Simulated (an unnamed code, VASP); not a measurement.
## LaCuSeO in two plane-wave programs

One calculation is typed for both programs; each brings its own data sets and cutoff. How far apart do they land?

Main program and level: unnamed code; plane waves, with VASP 6.6.1 beside it; band structure at HSE06.

### 1. Set-up

It takes space group P4/nmm (No. 129, tetragonal). The conventional cell has a = 4.067 Å, b = 4.067 Å, c = 8.797 Å, α = 90.00°, β = 90.00°, γ = 90.00°. Nearest to La lie 4 O at 2.37 Å. Nearest to Se lie 4 Cu at 2.50 Å. Nearest to Cu lie 4 Se at 2.50 Å. Nearest to O lie 4 La at 2.37 Å. Farther neighbours and most contacts between anions are not listed.

### 2. The unnamed code: band structure, HSE06

The unnamed code runs on its default PAW (the set named soft_2) files.

The same path points are solved in both programs, so levels can be compared one by one.

The input, input.yaml:

```yaml
crystal:
  lattice:
    - [4.06712, 0.0, 0.0]
    - [0.0, 4.06712, 0.0]
    - [0.0, 0.0, 8.7975]
  atoms:
    - { symbol: La, position: [0.0, 0.5, 0.8615238385] }
    - { symbol: La, position: [0.5, 0.0, 0.1384761615] }
    - { symbol: Se, position: [0.0, 0.5, 0.3353802101] }
    - { symbol: Se, position: [0.5, 0.0, 0.6646197899] }
    - { symbol: Cu, position: [0.0, 0.0, 0.5] }
    - { symbol: Cu, position: [0.5, 0.5, 0.5] }
    - { symbol: O, position: [0.0, 0.0, 0.0] }
    - { symbol: O, position: [0.5, 0.5, 0.0] }
hamiltonian:
  xc: { exchange: pbe, correlation: pbe, exx: { coeff: 0.25, omega: 0.2 } }
  pseudopotentials: { kind: paw }
kpoints:
  mp_grid: { grid: [4, 4, 2] }
  band_path:
    path:
      - [0.0, 0.0, 0.0]
      - [0.0, 0.42857, 0.0]
      - [0.28571, 0.5, 0.0]
      - [0.28571, 0.28571, 0.0]
      - [0.0, 0.0, 0.07143]
      - [0.0, 0.0, 0.5]
      - [0.0, 0.42857, 0.5]
      - [0.35714, 0.5, 0.5]
      - [0.28571, 0.28571, 0.5]
      - [0.0, 0.5, 0.14286]
      - [0.5, 0.5, 0.0]
      - [0.5, 0.5, 0.5]
    npoints: 1
scf:
  occupations: { method: gaussian, width: 0.03 }
  n_extra_bands: 10
output:
  forces: true
  stress: true
  eigenvalues: true
```

The run is started by

```sh
> dft run input.yaml --threads 4 --pin off --max-ram 9216MiB --backend cpu --events-out ev --progress --plain --runs-dir out
```

Numbers of over 12 decimals in the logs are rounded to 6 here.

The program printed:

```text
Warning: output.stress: scf.convergence.dr2_threshold = 1e-7 eV (the SCF's general default) is looser than the 8e-10 eV advised for a printed stress (1e-10 eV for each atom of the cell: 8). What an SCF threshold leaves in a stress goes as its square root, and in the free energy as the threshold itself, and one threshold admits the most on a small cell: [figures from the program's tests cut] Set scf.convergence.dr2_threshold to 8e-10 eV or tighter. The threshold is an SCF's pass mark: one that does not reach it within its budget of iterations ends unconverged, or closes short of it on a stop that the run arms, and scf.convergence.dr2_threshold's page says what that costs each kind of run
Warning: output.stress: scf.exx.energy_threshold = 1e-6 eV is looser than the 8e-8 eV advised for a stress under a hybrid functional (1e-8 eV for each atom of the cell: 8). Every SCF of the exchange loop can meet its threshold on dr2 while the loop round them stops early: no threshold on dr2 bounds what that leaves in the stress. Set scf.exx.energy_threshold to 8e-8 eV or tighter. The threshold is the loop's pass mark: a loop that does not reach it within its budget of cycles ends unconverged, and scf.exx.energy_threshold's page has the law
scf.n_extra_bands = 10 over 52 filled bands (N_el = 104.0): the run solves 62 bands
Engine: dft, aarch64-unknown-linux-gnu
Pseudopotentials: kind: paw
Pseudopotential: La, paw, valence charge 11, recommended cutoff 420 eV (normal), La.paw
Pseudopotential: Se, paw, valence charge 16, recommended cutoff 420 eV (normal), Se.paw
Pseudopotential: Cu, paw, valence charge 19, recommended cutoff 420 eV (normal), Cu.paw
Pseudopotential: O, paw, valence charge 6, recommended cutoff 420 eV (normal), O.paw
Functional definition: unnamed
  parameter a_1 = 0.25
  parameter omega_1 = 0.2/angstrom
  exchange = pbe_x + (-a_1)*pbe_x_sr(omega_1) + a_1*exact_x_sr(omega_1)
  correlation = pbe_c
Crystal: 8 atoms, lattice volume = 145.524 Å³
Basis set: ecut = 420 eV, 2837 PW (Γ), exchange–correlation on 60×60×120 points (8 copies of the dense FFT grid, shifted against one another)
Bands: 62, of which v1, the nominal top of the filled ones, is band 52 counted from 1 (51 counted from 0)
Symmetry: 16 space group operations
Space group: P4/nmm (ITA 129), of the structure as read, at distance tolerance 5.3e-5 Å
k-points: 12 of 32
Non-local potential: La, projectors of the file, l = 0: 3, l = 1: 2, l = 2: 2, l = 3: 3
Non-local potential: Se, projectors of the file, l = 0: 2, l = 1: 2, l = 2: 3, l = 3: 1
Non-local potential: Cu, projectors of the file, l = 0: 3, l = 1: 2, l = 2: 3, l = 3: 1
Non-local potential: O, projectors of the file, l = 0: 2, l = 1: 2, l = 2: 1
PAW form: soft (Blöchl's): semilocal exchange-correlation on the pseudo side does not see the compensation charge
PAW frozen core: La, regenerated for the run's functional, and the local potential with it (the file was generated under x = pbe(κ = 0.804, μ = 0.219515), c = pbe(β = 0.066725))
PAW frozen core: Se, regenerated for the run's functional, and the local potential with it (the file was generated under x = pbe(κ = 0.804, μ = 0.219515), c = pbe(β = 0.066725))
PAW frozen core: Cu, regenerated for the run's functional, and the local potential with it (the file was generated under x = pbe(κ = 0.804, μ = 0.219515), c = pbe(β = 0.066725))
PAW frozen core: O, regenerated for the run's functional, and the local potential with it (the file was generated under x = pbe(κ = 0.804, μ = 0.219515), c = pbe(β = 0.066725))
PAW one-centre angular grid: La, 590 points (default); XC on 64 Gauss nodes
PAW one-centre angular grid: Se, 590 points (default); XC on 64 Gauss nodes
PAW one-centre angular grid: Cu, 590 points (default); XC on 64 Gauss nodes
PAW one-centre angular grid: O, 110 points (default); XC on 96 Gauss nodes
Initial density: superposition of atomic densities (neutral atoms: chi_scale 0, normalization atom), corrected by the library's trained network
Initial wavefunctions: pseudopotential atomic-orbital guess
Functional: x = pbe(κ = 0.804, μ = 0.219515), c = pbe(β = 0.066725), warm-up for x = pbe(κ = 0.804, μ = 0.219515) + 0.25 (exact − pbe) at short range (hse, ω = 0.2 Å⁻¹), c = pbe(β = 0.066725)
SCF iter   1: F=—  HF=-37834.601282 eV  |F-HF|=—  |Δ(HF+E_count)|=         —  Δρ=1.87e-3  dr2=2.53e-3  ethr=1.77e-3  ⟨swp⟩=6.6  Hψ=3228  notcnv=0
preconditioner: auto → none  [insulator: Δε(μ)=1.473 eV  Ē_g=9.597 eV  σ=0.030 eV  W_gap=1.00  n_scr=38 (ndim 8)  ℏωp=24.6 eV  f_vac=0.001  D(μ)=0.00/eV (n_scr^D=0)]
SCF iter   2: F=—  HF=-37834.608106 eV  |F-HF|=—  |Δ(HF+E_count)|=   6.82e-3  Δρ=1.03e-3  dr2=7.03e-4  ethr=2.43e-6  ⟨swp⟩=13.8  Hψ=3467  notcnv=5  defer=2
SCF iter   3: F=—  HF=-37834.608593 eV  |F-HF|=—  |Δ(HF+E_count)|=   4.87e-4  Δρ=5.36e-4  dr2=2.28e-4  ethr=6.76e-7  ⟨swp⟩=5.3  Hψ=2068  notcnv=0
SCF iter   4: F=-37834.608678 eV  HF=-37834.608684 eV  |F-HF|=6.06e-6  |Δ(HF+E_count)|=   9.07e-5  Δρ=1.85e-4  dr2=2.85e-5  ethr=2.20e-7  ⟨swp⟩=5.0  Hψ=1819  notcnv=0
SCF 1 stopped early in 4 iterations: F = -37834.608678 eV  dr2 = 2.85e-5
  greatest PAW one-centre occupation: 1.000 electrons in one spin orbital (limit 2), on the Cu atom at site 5 (counted from 0), in its partial waves of l = 0
[...]
Residual-converged pass: ⟨swp⟩=4.0  Hψ=2522  notcnv=0  max |occ|·‖R‖ = 6.0e-6 eV (tolerance 6.7e-6 eV)  dr2=8.98e-6  dr2_onsite=7.94e-7  max |Δocc| = 0.0e0
  greatest PAW one-centre occupation: 1.000 electrons in one spin orbital (limit 2), on the Cu atom at site 5 (counted from 0), in its partial waves of l = 1
hybrid outer 1: dexx = +7.813e-2 eV, tail = 4.61e-4 eV
Exchange kernel: α = 0.2500, screened, ω = 0.2000 Å⁻¹, Wigner–Seitz truncation, v(0) = 1117.8736 eV·Å³, q-mesh 4×4×2, nearest image of the exchange supercell L = 16.27 Å, pair-density grid 20×20×45, without the augmentation charges, whose exchange is taken in its separable form by FFT convolution over the k-point mesh (sized by the pseudopotential files, 30×30×60 at the most), smooth part of the exact exchange by density-matrix convolution
Frozen-core exchange: fock
SCF iter   1: F=—  HF=-37845.255028 eV  |F-HF|=—  |Δ(HF+E_count)|=         —  Δρ=8.67e-5  dr2=1.63e-5  ethr=2.22e-6  ⟨swp⟩=10.4  Hψ=2189  notcnv=0
preconditioner: auto → none  [insulator: Δε(μ)=2.709 eV  Ē_g=12.266 eV  σ=0.030 eV  W_gap=1.00  n_scr=38 (ndim 8)  ℏωp=24.6 eV  f_vac=0.003  D(μ)=0.00/eV (n_scr^D=0)]
iter 2 solved again at ethr=1.11e-9 eV; its pass at ethr=1.21e-8 eV (dr2=1.15e-6 eV) is discarded
SCF iter   2: F=—  HF=-37845.255031 eV  |F-HF|=—  |Δ(HF+E_count)|=   3.80e-6  Δρ=2.92e-5  dr2=1.67e-6  ethr=1.11e-9  ⟨swp⟩=4.5  Hψ=3939  notcnv=0  defer=21
SCF iter   3: F=—  HF=-37845.255036 eV  |F-HF|=—  |Δ(HF+E_count)|=   4.32e-6  Δρ=1.80e-5  dr2=4.67e-7  ethr=1.11e-9  ⟨swp⟩=6.9  Hψ=2507  notcnv=0  defer=18
SCF iter   4: F=—  HF=-37845.255036 eV  |F-HF|=—  |Δ(HF+E_count)|=   1.20e-7  Δρ=5.76e-6  dr2=3.42e-8  ethr=4.22e-10  ⟨swp⟩=4.3  Hψ=1742  notcnv=0  defer=1
SCF iter   5: F=—  HF=-37845.255036 eV  |F-HF|=—  |Δ(HF+E_count)|=   9.79e-8  Δρ=2.86e-6  dr2=2.85e-8  ethr=2.46e-11  ⟨swp⟩=7.4  Hψ=2659  notcnv=0  defer=33
SCF iter   6: F=-37845.255036 eV  HF=-37845.255036 eV  |F-HF|=1.50e-9  |Δ(HF+E_count)|=   6.30e-9  Δρ=1.18e-6  dr2=1.63e-9  ethr=2.46e-11  ⟨swp⟩=4.4  Hψ=1642  notcnv=0  defer=6
SCF 3 converged in 6 iterations: F = -37845.255036 eV  dr2 = 1.63e-9
  Residual-converged pass: ⟨swp⟩=4.0  Hψ=2048  notcnv=0  max |occ|·‖R‖ = 8.9e-7 eV (tolerance 8.9e-7 eV)  dr2=1.67e-9  dr2_onsite=4.06e-10  max |Δocc| = 0.0e0
hybrid outer 2: dexx = +5.270e-6 eV, tail = 1.91e-7 eV, Δε = 7.01e-3 eV (about 2.25e-4 eV left of the loop's levels), ΔF = 6.48e-3 eV/Å (tail 1.26e-3)
Exchange kernel: α = 0.2500, screened, ω = 0.2000 Å⁻¹, Wigner–Seitz truncation, v(0) = 1117.8736 eV·Å³, q-mesh 4×4×2, nearest image of the exchange supercell L = 16.27 Å, pair-density grid 20×20×45, without the augmentation charges, whose exchange is taken in its separable form by FFT convolution over the k-point mesh (sized by the pseudopotential files, 30×30×60 at the most), smooth part of the exact exchange by density-matrix convolution
Frozen-core exchange: fock
SCF iter   1: F=—  HF=-37845.255036 eV  |F-HF|=—  |Δ(HF+E_count)|=         —  Δρ=2.86e-6  dr2=8.32e-9  ethr=9.19e-10  ⟨swp⟩=13.8  Hψ=2448  notcnv=0
preconditioner: auto → none  [insulator: Δε(μ)=2.710 eV  Ē_g=12.254 eV  σ=0.030 eV  W_gap=1.00  n_scr=38 (ndim 8)  ℏωp=24.6 eV  f_vac=0.003  D(μ)=0.00/eV (n_scr^D=0)]
SCF iter   2: F=-37845.255036 eV  HF=-37845.255036 eV  |F-HF|=2.98e-10  |Δ(HF+E_count)|=  8.44e-10  Δρ=6.22e-7  dr2=8.24e-10  ethr=7.40e-12  ⟨swp⟩=4.2  Hψ=1930  notcnv=0
SCF 4 converged in 2 iterations: F = -37845.255036 eV  dr2 = 8.24e-10
  Residual-converged pass: ⟨swp⟩=2.9  Hψ=1777  notcnv=0  max |occ|·‖R‖ = 1.6e-6 eV (tolerance 1.6e-6 eV)  dr2=8.36e-10  dr2_onsite=6.85e-11  max |Δocc| = 0.0e0
hybrid outer 3: dexx = +3.870e-9 eV, tail = 1.87e-9 eV, Δε = 2.11e-4 eV (about 3.51e-5 eV left of the loop's levels), ΔF = 1.28e-4 eV/Å (tail 1.66e-4)
NSCF: frozen V_eff on 12 k-points
hybrid SCF converged: 3 outer / 16 inner (+4 warm-up), last move |dexx| = 3.87e-9 eV, tail = 1.87e-9 eV
Stability not checked: this state was not tested for a lower state beside it, because the functional holds exact exchange (a hybrid, or Hartree-Fock), whose exchange loop this test does not read (fock_operator; see scf.lower_state_search)
Free energy (F): -37845.255036 eV
Frozen-core exchange: fock
Harris-Foulkes:  -37845.255036 eV  (|F-HF|=2.98e-10)
Internal energy: -37845.255036 eV  (E = F + TS)
E sigma→0 (E₀):  -37845.255036 eV
Fermi energy:    12.718745 eV
--- Per-component energies (eV) ---
  E_band       = -1810.423088
  E_kinetic    = 1580.161882
  E_local      = -19568.590308  (includes V_loc(G=0)·N_el)
  E_nonlocal   = -88.111779
  E_hartree    = 9104.273389
  E_xc         = -655.043871
  E_vxc        = -728.366507  (∫ρ·V_xc dr)
  E_exx        = -440.593798  (= α·E_x^exact, valence–valence)
  E_paw        = -18059.418264  (= ΣΔE_a)
  E_vpaw       = -332.882702  (= ΣTr[D̂ρ^β])
  E_aug_tail   = 0.004164  (compensation charges beyond the density's cutoff)
  E_ewald      = -9714.950114
  E_core_change = -2.986335  (= ΣΔE_core)
  E_smearing   = -0.000000  (= −TS)
  E_closure    = -0.000002  (closes the sum)
  Σ components = -37845.255036   (vs F -37845.255036, Δ=0.00e0)
--- Forces (eV/Å), atoms counted from 1 ---
  atom   1  La     0.00000000     0.00000000    -0.06494800
  atom   2  La     0.00000000     0.00000000     0.06494800
  atom   3  Se     0.00000000     0.00000000    -0.41235820
  atom   4  Se     0.00000000     0.00000000     0.41235820
  atom   5  Cu    -0.00000000     0.00000000    -0.00000000
  atom   6  Cu    -0.00000000     0.00000000     0.00000000
  atom   7  O      0.00000000     0.00000000     0.00000000
  atom   8  O      0.00000000     0.00000000     0.00000000
  max |Σ_I F_I| component: 2.17e-19 eV/Å
--- Stress (GPa, compression-positive) ---
        0.381638       0.000000       0.000000
        0.000000       0.381638       0.000000
        0.000000       0.000000       0.793378
  P = ⅓ Tr σ = 0.5189 GPa (5.189 kbar)
--- Band table (eV; the first three rows and the last of 12) ---
  k-point 0: bands = [... 48 lower, 9.3442, 10.9723, 11.3639, 11.3639, 14.0734, 14.0923, 14.2612, 15.1222, ... 6 higher]
  k-point 1: bands = [... 48 lower, 9.4309, 10.4283, 11.2598, 11.2598, 14.2168, 14.3944, 14.6108, 14.7732, ... 6 higher]
  k-point 2: bands = [... 48 lower, 9.9033, 10.4005, 10.6631, 11.1314, 14.6209, 14.6506, 15.7246, 15.7610, ... 6 higher]
  k-point 11: bands = [... 48 lower, 8.8151, 8.8151, 9.4883, 9.4883, 15.0527, 15.0527, 15.7504, 15.7504, ... 6 higher]
```

Run time: 5.2 min. Hardware: 4 threads of Arm Neoverse N1, shared host; peak memory 2.7 GiB.

In the SCF lines HF is the Harris–Foulkes energy and dr2 the Hartree energy of the density residual, in eV; the loop may stop once dr2 is under the threshold and the program's other checks hold. Hψ counts applications of the Hamiltonian.

[end of part 1 of 2]

[Lines on the potential files, build, host, timing and source positions are cut from VASP's logs without a mark.]

[Logs are printed without paths, hosts, clocks, repeated set-up lines and the standing remarks that a program may print on its own settings, such as how far it seeks lower states.]

[Hosts, paths, dates, database ids (printed as entryN), source tags and the programs' standing remarks are cut or masked in the printed files.]
